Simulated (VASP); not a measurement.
# CaCu2Si2 (I4/mmm) in VASP: notebook

CaCu2Si2 is run at these levels: PBEsol; tasks: single point.

Program: VASP 6.6.1. These are calculated values, not measurements. Logs are shortened: lines on timing, memory, paths and dates and some standing lists are left out, and cuts for length are marked.

### 1 The cell of the first run

It takes space group I4/mmm (No. 139, tetragonal). Conventional cell: a = 4.003 Å, b = 4.003 Å, c = 9.816 Å, α = 90.00°, β = 90.00°, γ = 90.00°. Within 4.1 Å of Ca (site symmetry 4/mmm) lie 10 Si at 3.07 to 3.73 Å and 8 Cu at 3.17 Å and 4 Ca at 4.00 Å. Si (site symmetry 4mm) has 1 Si at 2.36 Å and 4 Cu at 2.37 Å and 4 Ca at 3.07 Å within 3.1 Å. Within 3.2 Å of Cu (site symmetry -4m2) lie 4 Si at 2.37 Å and 4 Cu at 2.83 Å and 4 Ca at 3.17 Å.

### 2 Single point, PBEsol

INCAR reads:

```
PREC = Accurate
ENCUT = 520
EDIFF = 1E-7
ISMEAR = 0
SIGMA = 0.1
LREAL = F
LASPH = T
NELM = 100
ALGO = Fast
ISIF = 2
LWAVE = F
LCHARG = F
GGA = PS
NBANDS = 28
```

KPOINTS reads:

```
regular mesh
0
Gamma
  12 12 12
```

POSCAR reads:

```
CaCu2Si2
1.0
   -2.0017234911      2.0017234911      4.9079458639
    2.0017234911     -2.0017234911      4.9079458639
    2.0017234911      2.0017234911     -4.9079458639
Ca Si Cu
1 2 2
Direct
    0.0000000000      0.0000000000      0.0000000000
    0.3796336047      0.3796336047      0.0000000000
    0.6203663953      0.6203663953      0.0000000000
    0.7500000000      0.2500000000      0.5000000000
    0.2500000000      0.7500000000      0.5000000000
```

Potentials or basis: VASP PAW PBE potentials, release 64 (Ca_sv, Si, Cu).

Run with:

```
$ cat potpaw_PBE.64/Ca_sv/POTCAR potpaw_PBE.64/Si/POTCAR potpaw_PBE.64/Cu/POTCAR > POTCAR
$ mpirun -np 1 vasp_std > vasp.out
```

OUTCAR:

```text
PREC = Accurate
   ENCUT = 520
   EDIFF = 1E-7
   ISMEAR = 0
   LREAL = F
   LASPH = T
   NELM = 100
   ISIF = 2
   GGA = PS

 ion  position               nearest neighbor table
   1  0.000  0.000  0.000-   3 3.07   3 3.07   3 3.07   2 3.07   3 3.07   2 3.07   2 3.07   2 3.07

   2  0.380  0.380  0.000-   3 2.36   5 2.37   4 2.37   4 2.37   5 2.37   1 3.07   1 3.07   1 3.07
                             1 3.07
   3  0.620  0.620  0.000-   2 2.36   4 2.37   5 2.37   4 2.37   5 2.37   1 3.07   1 3.07   1 3.07
                             1 3.07
   4  0.750  0.250  0.500-   2 2.37   3 2.37   2 2.37   3 2.37
   5  0.250  0.750  0.500-   2 2.37   3 2.37   2 2.37   3 2.37

  LATTYP: Found a body centered tetragonal cell.
 ALAT       =     4.0034469822
 C/A-ratio  =     2.4518600525

  Lattice vectors:

 A1 = (  -2.0017234911,   2.0017234911,   4.9079458639)
 A2 = (   2.0017234911,  -2.0017234911,   4.9079458639)
 A3 = (   2.0017234911,   2.0017234911,  -4.9079458639)

Analysis of symmetry for initial positions (statically):
=====================================================================
 Subroutine PRICEL returns:
 Original cell was already a primitive cell.

 Routine SETGRP: Setting up the symmetry group for a
 body centered tetragonal supercell.

 Subroutine GETGRP returns: Found 16 space group operations
 (whereof 16 operations were pure point group operations)
 out of a pool of 16 trial point group operations.

The static configuration has the point symmetry D_4h.

Analysis of symmetry for dynamics (positions and initial velocities):
=====================================================================
 Subroutine PRICEL returns:
 Original cell was already a primitive cell.

 Routine SETGRP: Setting up the symmetry group for a
 body centered tetragonal supercell.

 Subroutine GETGRP returns: Found 16 space group operations
 (whereof 16 operations were pure point group operations)
 out of a pool of 16 trial point group operations.

The dynamic configuration has the point symmetry D_4h.

 Subroutine INISYM returns: Found 16 space group operations
 (whereof 16 operations are pure point group operations),
 and found     1 'primitive' translations

----------------------------------------------------------------------------------------

                                     Primitive cell

  volume of cell :      78.6625

  direct lattice vectors                    reciprocal lattice vectors
    -2.001723491  2.001723491  4.907945864     0.000000000  0.249784749  0.101875614
     2.001723491 -2.001723491  4.907945864     0.249784749  0.000000000  0.101875614
     2.001723491  2.001723491 -4.907945864     0.249784749  0.249784749  0.000000000

  length of vectors
     5.665838550  5.665838550  5.665838550     0.269761120  0.269761120  0.353248980

  position of ions in fractional coordinates (direct lattice)
     0.000000000  0.000000000  0.000000000
     0.379633605  0.379633605  0.000000000
     0.620366395  0.620366395  0.000000000
     0.750000000  0.250000000  0.500000000
     0.250000000  0.750000000  0.500000000

  ion indices of the primitive-cell ions
   primitive index   ion index
                 1           1
                 2           2
                 3           3
                 4           4
                 5           5

----------------------------------------------------------------------------------------

 KPOINTS: regular mesh

Automatic generation of k-mesh.
 Grid dimensions read from file:
 generate k-points for:   12   12   12

 Generating k-lattice:

  Cartesian coordinates                     Fractional coordinates (reciprocal lattice)
     0.000000000  0.020815396  0.008489635     0.083333333  0.000000000 -0.000000000
     0.020815396  0.000000000  0.008489635     0.000000000  0.083333333 -0.000000000
     0.020815396  0.020815396  0.000000000     0.000000000  0.000000000  0.083333333

  Length of vectors
     0.022480093  0.022480093  0.029437415

  Shift w.r.t. Gamma in fractional coordinates (k-lattice)
     0.000000000  0.000000000  0.000000000

 Subroutine IBZKPT returns following result:
 ===========================================

 Found    163 irreducible k-points:

 Following reciprocal coordinates:
            Coordinates               Weight
  0.000000  0.000000  0.000000      1.000000
  0.083333  0.000000 -0.000000      8.000000
  0.166667  0.000000 -0.000000      8.000000
  0.250000  0.000000 -0.000000      8.000000
  0.333333  0.000000 -0.000000      8.000000
  0.416667  0.000000 -0.000000      8.000000
[... 16 lines left out ...]
  0.500000  0.166667 -0.000000     16.000000
 -0.416667  0.166667  0.000000     16.000000
 [... further k-points ...]
   k-points           NKPTS =    163   k-points in BZ     NKDIM =    163   number of bands    NBANDS=     28
   number of dos      NEDOS =    301   number of ions     NIONS =      5
   total plane-waves  NPLWV =  74088
   dimension x,y,z NGX =    42 NGY =   42 NGZ =   42
   dimension x,y,z NGXF=    84 NGYF=   84 NGZF=   84
   ions per type =               1   2   2
   NGX,Y,Z   is equivalent  to a cutoff of  12.32, 12.32, 12.32 a.u.
   NGXF,Y,Z  is equivalent  to a cutoff of  24.65, 24.65, 24.65 a.u.
 SYSTEM =  unknown system
   PREC   = accura    normal or accurate (medium, high low for compatibility)
   ISTART =      0    job   : 0-new  1-cont  2-samecut
   ICHARG =      2    charge: 1-file 2-atom 10-const
   ISPIN  =      1    spin polarized calculation?
   LNONCOLLINEAR =      F non collinear calculations
   LSORBIT =      F    spin-orbit coupling
   LASPH  =      T    aspherical Exc in radial PAW
   ENCUT  =  520.0 eV  38.22 Ry    6.18 a.u.  10.53 10.53 10.53*2*pi/ulx,y,z
   NELM   =    100;   NELMIN=  2; NELMDL= -5     # of ELM steps
   EDIFF  = 0.1E-06   stopping-criterion for ELM
   LREAL  =      F    real-space projection
   EDIFFG = 0.1E-05   stopping-criterion for IOM
   NSW    =      0    number of steps for IOM
   IBRION =     -1    ionic relax: 0-MD 1-quasi-New 2-CG
   NFREE  =      0    steps in history (QN), initial steepest desc. (CG)
   ISIF   =      2    stress and relaxation
   ISYM   =      2    0-nonsym 1-usesym 2-fastsym
   POTIM  = 0.5000    time-step for ionic-motion
   TEBEG  =    0.0;   TEEND  =   0.0 temperature during run
   PSTRESS=    0.0 pullay stress
   NELECT =      40.0000    total number of electrons
   NUPDOWN=      -1.0000    fix difference up-down
   EMIN   =  10.00;   EMAX   =-10.00  energy-range for DOS
   EFERMI =   0.00;   METHOD = LEGACY
   ISMEAR =     0;   SIGMA  =   0.10  broadening in eV -4-tet -1-fermi 0-gaus
   EFERMI_NEDOS =   21; number of points for ismear=-14 and -15
   IALGO  =     68    algorithm
   IMIX   =      4    mixing-type and parameters
     AMIX     =   0.40;   BMIX     =  1.00
     AMIX_MAG =   1.60;   BMIX_MAG =  1.00
  volume/ion in A,a.u.               =      15.73       106.17
  Fermi-wavevector in a.u.,A,eV,Ry     =   1.306689  2.469284 23.231074  1.707436
  Thomas-Fermi vector in A             =   2.437474
   LORBIT       =      0    0 simple, 1 ext, 2 COOP (PROOUT), +10 PAW based schemes
   GGA     = PS    functional components
   LHFCALC =     F    Hartree Fock is set to
   AEXX    =    0.0000 exact exchange contribution
   IVDW    =     0    specifies the selected vdW correction
   LEPSILON=     F    determine dielectric tensor
   LRPA    =     F    only Hartree local field effects (RPA)
 non-spin polarized calculation
 RMM-DIIS sequential band-by-band and
 Gauss-broadening in eV      SIGMA  =   0.10
  energy-cutoff  :      520.00
  volume of cell :       78.66
 maximum number of plane-waves:      2158
   NGX = 21   NGY = 21   NGZ = 21

 number of electron      40.0000019 magnetization

 Free energy of the ion-electron system (eV)
  ---------------------------------------------------
  ext. energy  EPLUGINS =         0.00000000
  ---------------------------------------------------
  free energy    TOTEN  =       -24.48874141 eV

  energy without entropy =      -24.48180510  energy(sigma->0) =      -24.48527325

 E-fermi :   6.7906     XC(G=0): -11.1434

 val. band max:        6.7896460844   @ k =   0.1667   0.0833   0.0833
 cond. band min:       6.8060301753   @ k =   0.0833   0.0833  -0.0000
 fundamental gap:      0.0163840909
 Fermi energy:         6.7905950795

 k-point     1 :       0.0000    0.0000    0.0000
  band No.  band energies     occupation
      1     -33.1247      2.00000
      2     -14.2982      2.00000
      3     -14.2637      2.00000
      4     -14.2637      2.00000
      5      -4.0815      2.00000
      6       0.0526      2.00000
[... 20 lines left out ...]
     27      12.0105      0.00000
     28      12.6579      0.00000

 k-point     2 :       0.0833    0.0000   -0.0000
  band No.  band energies     occupation
      1     -33.1244      2.00000
      2     -14.2977      2.00000
      3     -14.2705      2.00000
      4     -14.2630      2.00000
      5      -4.0122      2.00000
      6      -0.0196      2.00000
[... 20 lines left out ...]
     27      11.9992      0.00000
     28      12.5986      0.00000

 k-point     3 :       0.1667    0.0000   -0.0000
  band No.  band energies     occupation
      1     -33.1235      2.00000
      2     -14.2964      2.00000
      3     -14.2888      2.00000
      4     -14.2610      2.00000
      5      -3.8097      2.00000
      6      -0.1906      2.00000
[... 20 lines left out ...]
     27      12.1908      0.00000
     28      12.4124      0.00000

 k-point     4 :       0.2500    0.0000   -0.0000
  band No.  band energies     occupation
      1     -33.1223      2.00000
      2     -14.3139      2.00000
      3     -14.2943      2.00000
      4     -14.2584      2.00000
      5      -3.4907      2.00000
      6      -0.4150      2.00000
[... 578 lines left out ...]
     27      12.2838      0.00000
     28      12.8792      0.00000

 k-point    23 :       0.5000    0.1667   -0.0000
  band No.  band energies     occupation
      1     -33.1189      2.00000
      2     -14.3572      2.00000
      3     -14.2877      2.00000
      4     -14.2749      2.00000
      5      -2.3940      2.00000
      6      -0.9421      2.00000
[... 20 lines left out ...]
     27      11.9865      0.00000
     28      12.9690      0.00000

 k-point    24 :      -0.4167    0.1667    0.0000
  band No.  band energies     occupation
      1     -33.1192      2.00000
      2     -14.3509      2.00000
      3     -14.2876      2.00000
      4     -14.2758      2.00000
      5      -2.6542      2.00000
      6      -0.6301      2.00000
[... 20 lines left out ...]
     27      12.1098      0.00000
     28      13.2733      0.00000

 [... further k-points ...]
[... 5 lines left out ...]
  --------------------------------------------------------------------------------------
  -------------------------------------------------------------------------------------
  Total        0.2510162      0.2510162      0.1997651      0.0000000      0.0000000      0.0000000
  in kB        5.1126300      5.1126300      4.0687615      0.0000000      0.0000000      0.0000000
  external PRESSURE =       4.7646738 kB  Pullay stress =       0.0000000 kB

 VOLUME and BASIS-vectors are now :
 -----------------------------------------------------------------------------
  energy-cutoff  :      520.00
  volume of cell :       78.66
      direct lattice vectors                 reciprocal lattice vectors
    -2.001723491  2.001723491  4.907945864     0.000000000  0.249784749  0.101875614
     2.001723491 -2.001723491  4.907945864     0.249784749  0.000000000  0.101875614
     2.001723491  2.001723491 -4.907945864     0.249784749  0.249784749  0.000000000

 POSITION                                       TOTAL-FORCE (eV/Angst)
 -----------------------------------------------------------------------------------
      0.00000      0.00000      0.00000         0.000000      0.000000      0.000000
      0.00000      0.00000      3.72644        -0.000000     -0.000000      0.036786
      0.00000      0.00000      6.08945         0.000000      0.000000     -0.036786
      0.00000      2.00172      2.45397         0.000000      0.000000     -0.000000
      2.00172      0.00000      2.45397         0.000000      0.000000      0.000000
 -----------------------------------------------------------------------------------
    total drift:                               -0.000000     -0.000000      0.000000

  FREE ENERGIE OF THE ION-ELECTRON SYSTEM (eV)
  ---------------------------------------------------
  free  energy   TOTEN  =       -24.4887414055 eV

  energy  without entropy=      -24.4818050958  energy(sigma->0) =      -24.48527325
```

It took 42 min on 1 thread of Intel Xeon 8259CL, shared host; peak memory 0.52 GiB.

Results:

```yaml
Free_energy: -24.4887 eV
Pressure: 0.5 GPa
Largest_force: 0.037 eV/Å
Band_gap_on_the_k_mesh: zero (bands 20 and 21 overlap by 3.10 eV)
```

Forces in eV/Å, atoms in the order of the input:
```
Ca   0.000  0.000  0.000
Si   0.000  0.000  0.037
Si   0.000  0.000 -0.037
Cu   0.000  0.000  0.000
Cu   0.000  0.000  0.000
```

Stress tensor (GPa, compression positive):
```
0.51 0.00 0.00
0.00 0.51 0.00
0.00 0.00 0.41
```

Caveat: the PAW data sets were made with another functional, which shifts forces and pressure a little.

### 3 Single point, PBEsol

This run uses another cell than the first one, of 14.30 Å³/atom.

INCAR reads:

```
SYSTEM = CaCu2Si2
ALGO = Fast
EDIFF = 1E-6
ENCUT = 520
GGA = PS
ISIF = 2
ISMEAR = 0
LASPH = .True.
LCHARG = .True.
LELF = .True.
LREAL = .False.
LVHAR = .True.
LWAVE = .False.
NBANDS = 28
NELM = 80
PREC = Accurate
SIGMA = 0.1
```

KPOINTS reads:

```
k-points
0
Gamma
  12 12 12
  0 0 0
```

POSCAR reads:

```
CaCu2Si2
1.0
   -1.9306117775      1.9306117775      4.7969425204
    1.9306117775     -1.9306117775      4.7969425204
    1.9306117775      1.9306117775     -4.7969425204
Ca Si Cu
1 2 2
Direct
    0.0000000000      0.0000000000      0.0000000000
    0.3811066972      0.3811066972      0.0000000000
    0.6188933028      0.6188933028      0.0000000000
    0.7500000000      0.2500000000      0.5000000000
    0.2500000000      0.7500000000      0.5000000000
```

Potentials or basis: VASP PAW PBE potentials, release 64 (Ca_sv, Si, Cu).

Run with:

```
$ cat potpaw_PBE.64/Ca_sv/POTCAR potpaw_PBE.64/Si/POTCAR potpaw_PBE.64/Cu/POTCAR > POTCAR
$ mpirun -np 1 vasp_std > vasp.out
```

Wall time 9.3 min (1 thread of Intel Xeon 6975P-C (Granite Rapids), shared host); peak memory 0.51 GiB.

It converged, with:

- Free energy: -24.2194 eV
- Pressure: 12.5 GPa
- Largest force: 0.032 eV/Å
- Band gap on the k mesh: zero (bands 20 and 21 overlap by 3.26 eV)

Forces on the atoms (eV/Å):
```
Ca   0.000  0.000  0.000
Si   0.000  0.000  0.032
Si   0.000  0.000 -0.032
Cu   0.000  0.000  0.000
Cu   0.000  0.000  0.000
```

Stress tensor (GPa, compression positive):
```
12.55  0.00  0.00
 0.00 12.55  0.00
 0.00  0.00 12.42
```

Levels at points of the mesh, in eV from the Fermi level:
```tsv
k point	band 16	band 17	band 18	band 19	band 20	band 21	band 22	band 23	band 24	band 25
(0.00, 0.00, 0.00)	-3.08	-2.73	-1.32	-1.32	0.44	1.23	1.23	3.09	4.12	4.19
(0.50, 0.00, 0.00)	-3.74	-3.42	-2.51	-0.47	0.68	1.51	2.08	3.32	3.76	4.04
(0.50, 0.50, 0.00)	-3.44	-3.43	-2.53	-2.18	-1.97	-1.29	2.95	3.42	4.18	5.45
(0.50, 0.50, 0.50)	-2.73	-1.57	-1.57	0.03	0.45	3.00	3.11	3.11	3.94	4.12
```

Caveat: the cell stands under pressure; the PAW data sets were made with another functional, which shifts forces and pressure a little.

### 4 Single point, PBEsol

This run uses another cell than the first one, of 15.18 Å³/atom.

INCAR reads:

```
  ALGO = Fast
  EDIFF = 1E-6
  ENCUT = 520
  GGA = PS
  ISIF = 2
  ISMEAR = 0
  LASPH = True
  LCHARG = True
  LELF = True
  LREAL = False
  LVHAR = True
  LWAVE = False
  NBANDS = 28
  NELM = 100
  PREC = Accurate
  SIGMA = 0.1
```

KPOINTS reads:

```
k-points
0
Gamma
  12 12 12
```

POSCAR reads:

```
CaCu2Si2
1.0
   -1.9747360031      1.9747360031      4.8647695025
    1.9747360031     -1.9747360031      4.8647695025
    1.9747360031      1.9747360031     -4.8647695025
Ca Si Cu
1 2 2
Direct
    0.0000000000      0.0000000000      0.0000000000
    0.3801696071      0.3801696071      0.0000000000
    0.6198303929      0.6198303929      0.0000000000
    0.7500000000      0.2500000000      0.5000000000
    0.2500000000      0.7500000000      0.5000000000
```

Run with:

```
$ cat potpaw_PBE.64/Ca_sv/POTCAR potpaw_PBE.64/Si/POTCAR potpaw_PBE.64/Cu/POTCAR > POTCAR
$ mpirun -np 1 vasp_std > vasp.out
```

Wall time 12 min (1 thread of Intel Xeon 6975P-C (Granite Rapids), shared host); peak memory 0.52 GiB.

The run converged. Its results:

* Free energy: -24.4466 eV
* Pressure: 4.5 GPa
* Largest force: 0.039 eV/Å
* Band gap on the k mesh: zero (bands 20 and 21 overlap by 3.16 eV)

Forces on the atoms (eV/Å):
```
Ca   0.000  0.000  0.000
Si   0.000  0.000  0.039
Si   0.000  0.000 -0.039
Cu   0.000  0.000  0.000
Cu   0.000  0.000  0.000
```

Stress tensor (GPa, compression positive):
```
4.50 0.00 0.00
0.00 4.50 0.00
0.00 0.00 4.37
```

Levels at points of the mesh, in eV from the Fermi level:
| k point | band 18 | band 19 | band 20 | band 21 | band 22 | band 23 |
| --- | --- | --- | --- | --- | --- | --- |
| (0.00, 0.00, 0.00) | -1.29 | -1.29 | 0.55 | 1.10 | 1.10 | 2.83 |
| (0.50, 0.00, 0.00) | -2.42 | -0.46 | 0.64 | 1.53 | 1.88 | 3.23 |
| (0.50, 0.50, 0.00) | -2.46 | -2.17 | -1.97 | -1.16 | 2.71 | 3.33 |
| (0.50, 0.50, 0.50) | -1.58 | 0.13 | 0.43 | 2.67 | 2.95 | 2.95 |

Caveat: the cell stands under pressure; the PAW data sets were made with another functional, which shifts forces and pressure a little.

### 5 Overview

| cell | further INCAR settings | gap on the mesh (eV) | pressure (GPa) | largest force (eV/Å) |
| --- | --- | --- | --- | --- |
| a = 5.666 Å, angles 138.6, 138.6, 60.0°, 5 atoms, atomic positions A | ALGO = Fast; EDIFF = 1e-07; NBANDS = 28 | none | 0.5 | 0.04 |
| a = 5.520 Å, angles 139.1, 139.1, 59.3°, 5 atoms, atomic positions B | ALGO = Fast; EDIFF = 1e-06; NBANDS = 28 | none | 12.5 | 0.03 |
| a = 5.609 Å, angles 138.8, 138.8, 59.7°, 5 atoms, atomic positions A | ALGO = Fast; EDIFF = 1e-06; NBANDS = 28 | none | 4.5 | 0.04 |

Alike in all rows: task single point; level PBEsol; potentials or basis VASP PAW PBE potentials, release 64 (Ca_sv, Si, Cu); no spin polarisation; k mesh 12 × 12 × 12; cutoff (eV) 520; smearing gaussian 0.1 eV.

Caveats: the PAW data sets were made with another functional, which shifts forces and pressure a little; the cell stands under pressure (at least some runs).

Absolute energies hang on the potentials; compare differences alone.
